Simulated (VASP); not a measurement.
# MgSc2Se4 (Fd-3m) in VASP: single point with PBEsol

Aim: the single point of MgSc2Se4 with PBEsol.

Program: VASP 6.6.1. These are calculated values, not measurements. Logs are shortened: lines on timing, memory, paths and dates and some standing lists are left out, and cuts for length are marked.

## Step 1: The cell of the first run

Symmetry: Fd-3m, No. 227, cubic system. Conventional cell: a = 10.639 Å, b = 10.639 Å, c = 10.639 Å, α = 90.00°, β = 90.00°, γ = 90.00°. Mg (site symmetry -43m) has 4 Se at 2.42 Å within 3.2 Å. Sc (site symmetry -3m) has 6 Se at 2.60 Å within 3.4 Å. Within 3.2 Å of Se (site symmetry 3m) lie 1 Mg at 2.42 Å and 3 Sc at 2.60 Å.

## Step 2: Single point, PBEsol

Input file INCAR:

```
SYSTEM = MgSc2Se4
ALGO = Normal ; EDIFF = 1E-6
ENCUT = 520 ; GGA = PS
ISIF = 2 ; ISMEAR = 0
LASPH = .TRUE. ; LCHARG = .FALSE.
LREAL = .FALSE. ; LWAVE = .FALSE.
NBANDS = 61 ; NELM = 80
PREC = Accurate ; SIGMA = 0.01
```

Input file KPOINTS:

```
k-points
0
G
  4 4 4
  0 0 0
```

Input file POSCAR:

```
MgSc2Se4
1.0
    0.0000000000      5.3197453258      5.3197453258
    5.3197453258      0.0000000000      5.3197453258
    5.3197453258      5.3197453258      0.0000000000
Mg Sc Se
2 4 8
Direct
    0.2500000000      0.2500000000      0.2500000000
    0.0000000000      0.0000000000      0.0000000000
    0.1250000000      0.6250000000      0.6250000000
    0.6250000000      0.1250000000      0.6250000000
    0.6250000000      0.6250000000      0.1250000000
    0.6250000000      0.6250000000      0.6250000000
    0.8563942807      0.3812019064      0.3812019064
    0.3812019064      0.8563942807      0.3812019064
    0.3812019064      0.3812019064      0.8563942807
    0.3812019064      0.3812019064      0.3812019064
    0.3936057193      0.8687980936      0.8687980936
    0.8687980936      0.3936057193      0.8687980936
    0.8687980936      0.8687980936      0.3936057193
    0.8687980936      0.8687980936      0.8687980936
```

Potentials or basis: VASP PAW PBE potentials, release 64 (Mg, Sc_sv, Se).

Started as:

```console
cat potpaw_PBE.64/Mg/POTCAR potpaw_PBE.64/Sc_sv/POTCAR potpaw_PBE.64/Se/POTCAR > POTCAR
mpirun -np 1 vasp_std > vasp.out
```

OUTCAR:

```text
SYSTEM = MgSc2Se4
   EDIFF = 1E-6
   ENCUT = 520
   GGA = PS
   ISIF = 2
   ISMEAR = 0
   LASPH = .TRUE.
   LREAL = .FALSE.
   NELM = 80
   PREC = Accurate

 ion  position               nearest neighbor table
   1  0.250  0.250  0.250-  10 2.42   8 2.42   9 2.42   7 2.42
   2  0.000  0.000  0.000-  14 2.42  12 2.42  13 2.42  11 2.42
   3  0.125  0.625  0.625-   8 2.60   9 2.60  12 2.60  13 2.60  10 2.60  14 2.60
   4  0.625  0.125  0.625-   7 2.60   9 2.60  11 2.60  13 2.60  10 2.60  14 2.60
   5  0.625  0.625  0.125-   7 2.60   8 2.60  11 2.60  12 2.60  10 2.60  14 2.60
   6  0.625  0.625  0.625-   7 2.60   8 2.60   9 2.60  11 2.60  12 2.60  13 2.60
   7  0.856  0.381  0.381-   1 2.42   4 2.60   5 2.60   6 2.60
   8  0.381  0.856  0.381-   1 2.42   3 2.60   5 2.60   6 2.60
   9  0.381  0.381  0.856-   1 2.42   3 2.60   4 2.60   6 2.60
  10  0.381  0.381  0.381-   1 2.42   3 2.60   4 2.60   5 2.60
  11  0.394  0.869  0.869-   2 2.42   4 2.60   5 2.60   6 2.60
  12  0.869  0.394  0.869-   2 2.42   3 2.60   5 2.60   6 2.60
  13  0.869  0.869  0.394-   2 2.42   3 2.60   4 2.60   6 2.60
  14  0.869  0.869  0.869-   2 2.42   3 2.60   4 2.60   5 2.60

  LATTYP: Found a face centered cubic cell.
 ALAT       =    10.6394906516

  Lattice vectors:

 A1 = (   0.0000000000,   5.3197453258,   5.3197453258)
 A2 = (   5.3197453258,   0.0000000000,   5.3197453258)
 A3 = (   5.3197453258,   5.3197453258,   0.0000000000)

Analysis of symmetry for initial positions (statically):
=====================================================================
 Subroutine PRICEL returns:
 Original cell was already a primitive cell.

 Routine SETGRP: Setting up the symmetry group for a
 face centered cubic supercell.

 Subroutine GETGRP returns: Found 48 space group operations
 (whereof 24 operations were pure point group operations)
 out of a pool of 48 trial point group operations.

The static configuration has the point symmetry T_d .
 The point group associated with its full space group is O_h .

Analysis of symmetry for dynamics (positions and initial velocities):
=====================================================================
 Subroutine PRICEL returns:
 Original cell was already a primitive cell.

 Routine SETGRP: Setting up the symmetry group for a
 face centered cubic supercell.

 Subroutine GETGRP returns: Found 48 space group operations
 (whereof 24 operations were pure point group operations)
 out of a pool of 48 trial point group operations.

The dynamic configuration has the point symmetry T_d .
 The point group associated with its full space group is O_h .

 Subroutine INISYM returns: Found 48 space group operations
 (whereof 24 operations are pure point group operations),
 and found     1 'primitive' translations

----------------------------------------------------------------------------------------

                                     Primitive cell

  volume of cell :     301.0943

  direct lattice vectors                    reciprocal lattice vectors
     0.000000000  5.319745326  5.319745326    -0.093989462  0.093989462  0.093989462
     5.319745326  0.000000000  5.319745326     0.093989462 -0.093989462  0.093989462
     5.319745326  5.319745326  0.000000000     0.093989462  0.093989462 -0.093989462

  length of vectors
     7.523255988  7.523255988  7.523255988     0.162794523  0.162794523  0.162794523

  position of ions in fractional coordinates (direct lattice)
     0.250000000  0.250000000  0.250000000
     0.000000000  0.000000000  0.000000000
     0.125000000  0.625000000  0.625000000
     0.625000000  0.125000000  0.625000000
     0.625000000  0.625000000  0.125000000
     0.625000000  0.625000000  0.625000000
     0.856394281  0.381201906  0.381201906
     0.381201906  0.856394281  0.381201906
     0.381201906  0.381201906  0.856394281
     0.381201906  0.381201906  0.381201906
     0.393605719  0.868798094  0.868798094
     0.868798094  0.393605719  0.868798094
     0.868798094  0.868798094  0.393605719
     0.868798094  0.868798094  0.868798094

  ion indices of the primitive-cell ions
   primitive index   ion index
                 1           1
                 2           2
                 3           3
                 4           4
                 5           5
                 6           6
                 7           7
                 8           8
                 9           9
                10          10
                11          11
                12          12
                13          13
                14          14

----------------------------------------------------------------------------------------

 KPOINTS: k-points

Automatic generation of k-mesh.
 Grid dimensions read from file:
 generate k-points for:    4    4    4

 Generating k-lattice:

  Cartesian coordinates                     Fractional coordinates (reciprocal lattice)
    -0.023497365  0.023497365  0.023497365     0.250000000  0.000000000  0.000000000
     0.023497365 -0.023497365  0.023497365     0.000000000  0.250000000  0.000000000
     0.023497365  0.023497365 -0.023497365     0.000000000  0.000000000  0.250000000

  Length of vectors
     0.040698631  0.040698631  0.040698631

  Shift w.r.t. Gamma in fractional coordinates (k-lattice)
     0.000000000  0.000000000  0.000000000

 Subroutine IBZKPT returns following result:
 ===========================================

 Found      8 irreducible k-points:

 Following reciprocal coordinates:
            Coordinates               Weight
  0.000000  0.000000  0.000000      1.000000
  0.250000  0.000000  0.000000      8.000000
  0.500000  0.000000  0.000000      4.000000
  0.250000  0.250000  0.000000      6.000000
  0.500000  0.250000  0.000000     24.000000
 -0.250000  0.250000  0.000000     12.000000
  0.500000  0.500000  0.000000      3.000000
 -0.250000  0.500000  0.250000      6.000000
   k-points           NKPTS =      8   k-points in BZ     NKDIM =      8   number of bands    NBANDS=     61
   number of dos      NEDOS =    301   number of ions     NIONS =     14
   total plane-waves  NPLWV = 175616
   dimension x,y,z NGX =    56 NGY =   56 NGZ =   56
   dimension x,y,z NGXF=   112 NGYF=  112 NGZF=  112
   ions per type =               2   4   8
   NGX,Y,Z   is equivalent  to a cutoff of  12.37, 12.37, 12.37 a.u.
   NGXF,Y,Z  is equivalent  to a cutoff of  24.75, 24.75, 24.75 a.u.
 SYSTEM =  MgSc2Se4
   PREC   = accura    normal or accurate (medium, high low for compatibility)
   ISTART =      0    job   : 0-new  1-cont  2-samecut
   ICHARG =      2    charge: 1-file 2-atom 10-const
   ISPIN  =      1    spin polarized calculation?
   LNONCOLLINEAR =      F non collinear calculations
   LSORBIT =      F    spin-orbit coupling
   LASPH  =      T    aspherical Exc in radial PAW
   ENCUT  =  520.0 eV  38.22 Ry    6.18 a.u.  13.99 13.99 13.99*2*pi/ulx,y,z
   NELM   =     80;   NELMIN=  2; NELMDL= -5     # of ELM steps
   EDIFF  = 0.1E-05   stopping-criterion for ELM
   LREAL  =      F    real-space projection
   EDIFFG = 0.1E-04   stopping-criterion for IOM
   NSW    =      0    number of steps for IOM
   IBRION =     -1    ionic relax: 0-MD 1-quasi-New 2-CG
   NFREE  =      0    steps in history (QN), initial steepest desc. (CG)
   ISIF   =      2    stress and relaxation
   ISYM   =      2    0-nonsym 1-usesym 2-fastsym
   POTIM  = 0.5000    time-step for ionic-motion
   TEBEG  =    0.0;   TEEND  =   0.0 temperature during run
   PSTRESS=    0.0 pullay stress
   NELECT =      96.0000    total number of electrons
   NUPDOWN=      -1.0000    fix difference up-down
   EMIN   =  10.00;   EMAX   =-10.00  energy-range for DOS
   EFERMI =   0.00;   METHOD = LEGACY
   ISMEAR =     0;   SIGMA  =   0.01  broadening in eV -4-tet -1-fermi 0-gaus
   EFERMI_NEDOS =   21; number of points for ismear=-14 and -15
   IALGO  =     38    algorithm
   IMIX   =      4    mixing-type and parameters
     AMIX     =   0.40;   BMIX     =  1.00
     AMIX_MAG =   1.60;   BMIX_MAG =  1.00
  volume/ion in A,a.u.               =      21.51       145.13
  Fermi-wavevector in a.u.,A,eV,Ry     =   1.118401  2.113472 17.018465  1.250822
  Thomas-Fermi vector in A             =   2.255032
   LORBIT       =      0    0 simple, 1 ext, 2 COOP (PROOUT), +10 PAW based schemes
   GGA     = PS    functional components
   LHFCALC =     F    Hartree Fock is set to
   AEXX    =    0.0000 exact exchange contribution
   IVDW    =     0    specifies the selected vdW correction
   LEPSILON=     F    determine dielectric tensor
   LRPA    =     F    only Hartree local field effects (RPA)
 non-spin polarized calculation
 Gauss-broadening in eV      SIGMA  =   0.01
  energy-cutoff  :      520.00
  volume of cell :      301.09
 maximum number of plane-waves:      8144
   NGX = 27   NGY = 27   NGZ = 27

 number of electron      95.9999981 magnetization

 Free energy of the ion-electron system (eV)
  ---------------------------------------------------
  ext. energy  EPLUGINS =         0.00000000
  ---------------------------------------------------
  free energy    TOTEN  =       -81.47774708 eV

  energy without entropy =      -81.47774708  energy(sigma->0) =      -81.47774708

 E-fermi :   3.7170     XC(G=0):  -9.8622

 val. band max:        3.5527209256   @ k =   0.0000   0.0000   0.0000
 cond. band min:       4.3263923833   @ k =   0.0000   0.0000   0.0000
 fundamental gap:      0.7736714578
 Fermi energy:         3.7170267072

 k-point     1 :       0.0000    0.0000    0.0000
  band No.  band energies     occupation
      1     -45.3348      2.00000
      2     -45.3261      2.00000
      3     -45.3261      2.00000
      4     -45.3261      2.00000
      5     -24.2412      2.00000
      6     -24.1499      2.00000
[... 493 lines left out ...]
     59       6.7393      0.00000
     60       6.7437      0.00000
 [bands above 60 left out]

------------------------ aborting loop because EDIFF is reached ----------------------------------------

  FORCE on cell =-STRESS in cart. coord.  units (eV):
  Direction    XX          YY          ZZ          XY          YZ          ZX
  --------------------------------------------------------------------------------------
  -------------------------------------------------------------------------------------
  Total       19.4015092     19.4015092     19.4015092      0.0000000     -0.0000000      0.0000000
  in kB      103.2389495    103.2389495    103.2389495      0.0000000     -0.0000000      0.0000000
  external PRESSURE =     103.2389495 kB  Pullay stress =       0.0000000 kB

 VOLUME and BASIS-vectors are now :
 -----------------------------------------------------------------------------
  energy-cutoff  :      520.00
  volume of cell :      301.09
      direct lattice vectors                 reciprocal lattice vectors
     0.000000000  5.319745326  5.319745326    -0.093989462  0.093989462  0.093989462
     5.319745326  0.000000000  5.319745326     0.093989462 -0.093989462  0.093989462
     5.319745326  5.319745326  0.000000000     0.093989462  0.093989462 -0.093989462

 POSITION                                       TOTAL-FORCE (eV/Angst)
 -----------------------------------------------------------------------------------
      2.65987      2.65987      2.65987         0.000000      0.000000      0.000000
      0.00000      0.00000      0.00000         0.000000      0.000000      0.000000
      6.64968      3.98981      3.98981         0.000000      0.000000      0.000000
      3.98981      6.64968      3.98981         0.000000      0.000000      0.000000
      3.98981      3.98981      6.64968         0.000000      0.000000      0.000000
      6.64968      6.64968      6.64968         0.000000      0.000000      0.000000
      4.05579      6.58370      6.58370        -0.018863      0.018863      0.018863
      6.58370      4.05579      6.58370         0.018863     -0.018863      0.018863
      6.58370      6.58370      4.05579         0.018863      0.018863     -0.018863
      4.05579      4.05579      4.05579        -0.018863     -0.018863     -0.018863
      9.24357      6.71567      6.71567         0.018863     -0.018863     -0.018863
      6.71567      9.24357      6.71567        -0.018863      0.018863     -0.018863
      6.71567      6.71567      9.24357        -0.018863     -0.018863      0.018863
      9.24357      9.24357      9.24357         0.018863      0.018863      0.018863
 -----------------------------------------------------------------------------------
    total drift:                               -0.000000      0.000000      0.000000

  FREE ENERGIE OF THE ION-ELECTRON SYSTEM (eV)
  ---------------------------------------------------
  free  energy   TOTEN  =       -81.4777470800 eV

  energy  without entropy=      -81.4777470800  energy(sigma->0) =      -81.47774708
```

Wall time 7.3 min (1 thread of AMD EPYC 7R13, shared host); peak memory 0.46 GiB.

Results:

```yaml
Free_energy: -81.4777 eV
Pressure: 10.3 GPa
Largest_force: 0.033 eV/Å
Band_gap_on_the_k_mesh: 0.77 eV, direct
```

Forces in eV/Å, atoms in the order of the input:
```
Mg   0.000  0.000  0.000
Mg   0.000  0.000  0.000
Sc   0.000  0.000  0.000
Sc   0.000  0.000  0.000
Sc   0.000  0.000  0.000
Sc   0.000  0.000  0.000
Se  -0.019  0.019  0.019
Se   0.019 -0.019  0.019
Se   0.019  0.019 -0.019
Se  -0.019 -0.019 -0.019
Se   0.019 -0.019 -0.019
Se  -0.019  0.019 -0.019
Se  -0.019 -0.019  0.019
Se   0.019  0.019  0.019
```

Levels at points of the mesh, in eV from the valence-band top:
| k point | band 45 | band 46 | band 47 | band 48 | band 49 | band 50 | band 51 | band 52 |
| --- | --- | --- | --- | --- | --- | --- | --- | --- |
| (0.00, 0.00, 0.00) | -1.22 | 0.00 | 0.00 | 0.00 | 0.77 | 1.01 | 1.01 | 2.08 |
| (0.50, 0.00, 0.00) | -1.21 | -0.81 | -0.44 | -0.44 | 1.76 | 1.78 | 1.78 | 2.11 |
| (0.50, 0.50, 0.00) | -1.22 | -1.22 | -0.81 | -0.81 | 1.47 | 1.47 | 2.53 | 2.53 |

Caveat: the PAW data sets were made with another functional, which shifts forces and pressure a little. A k mesh can miss the band edges.
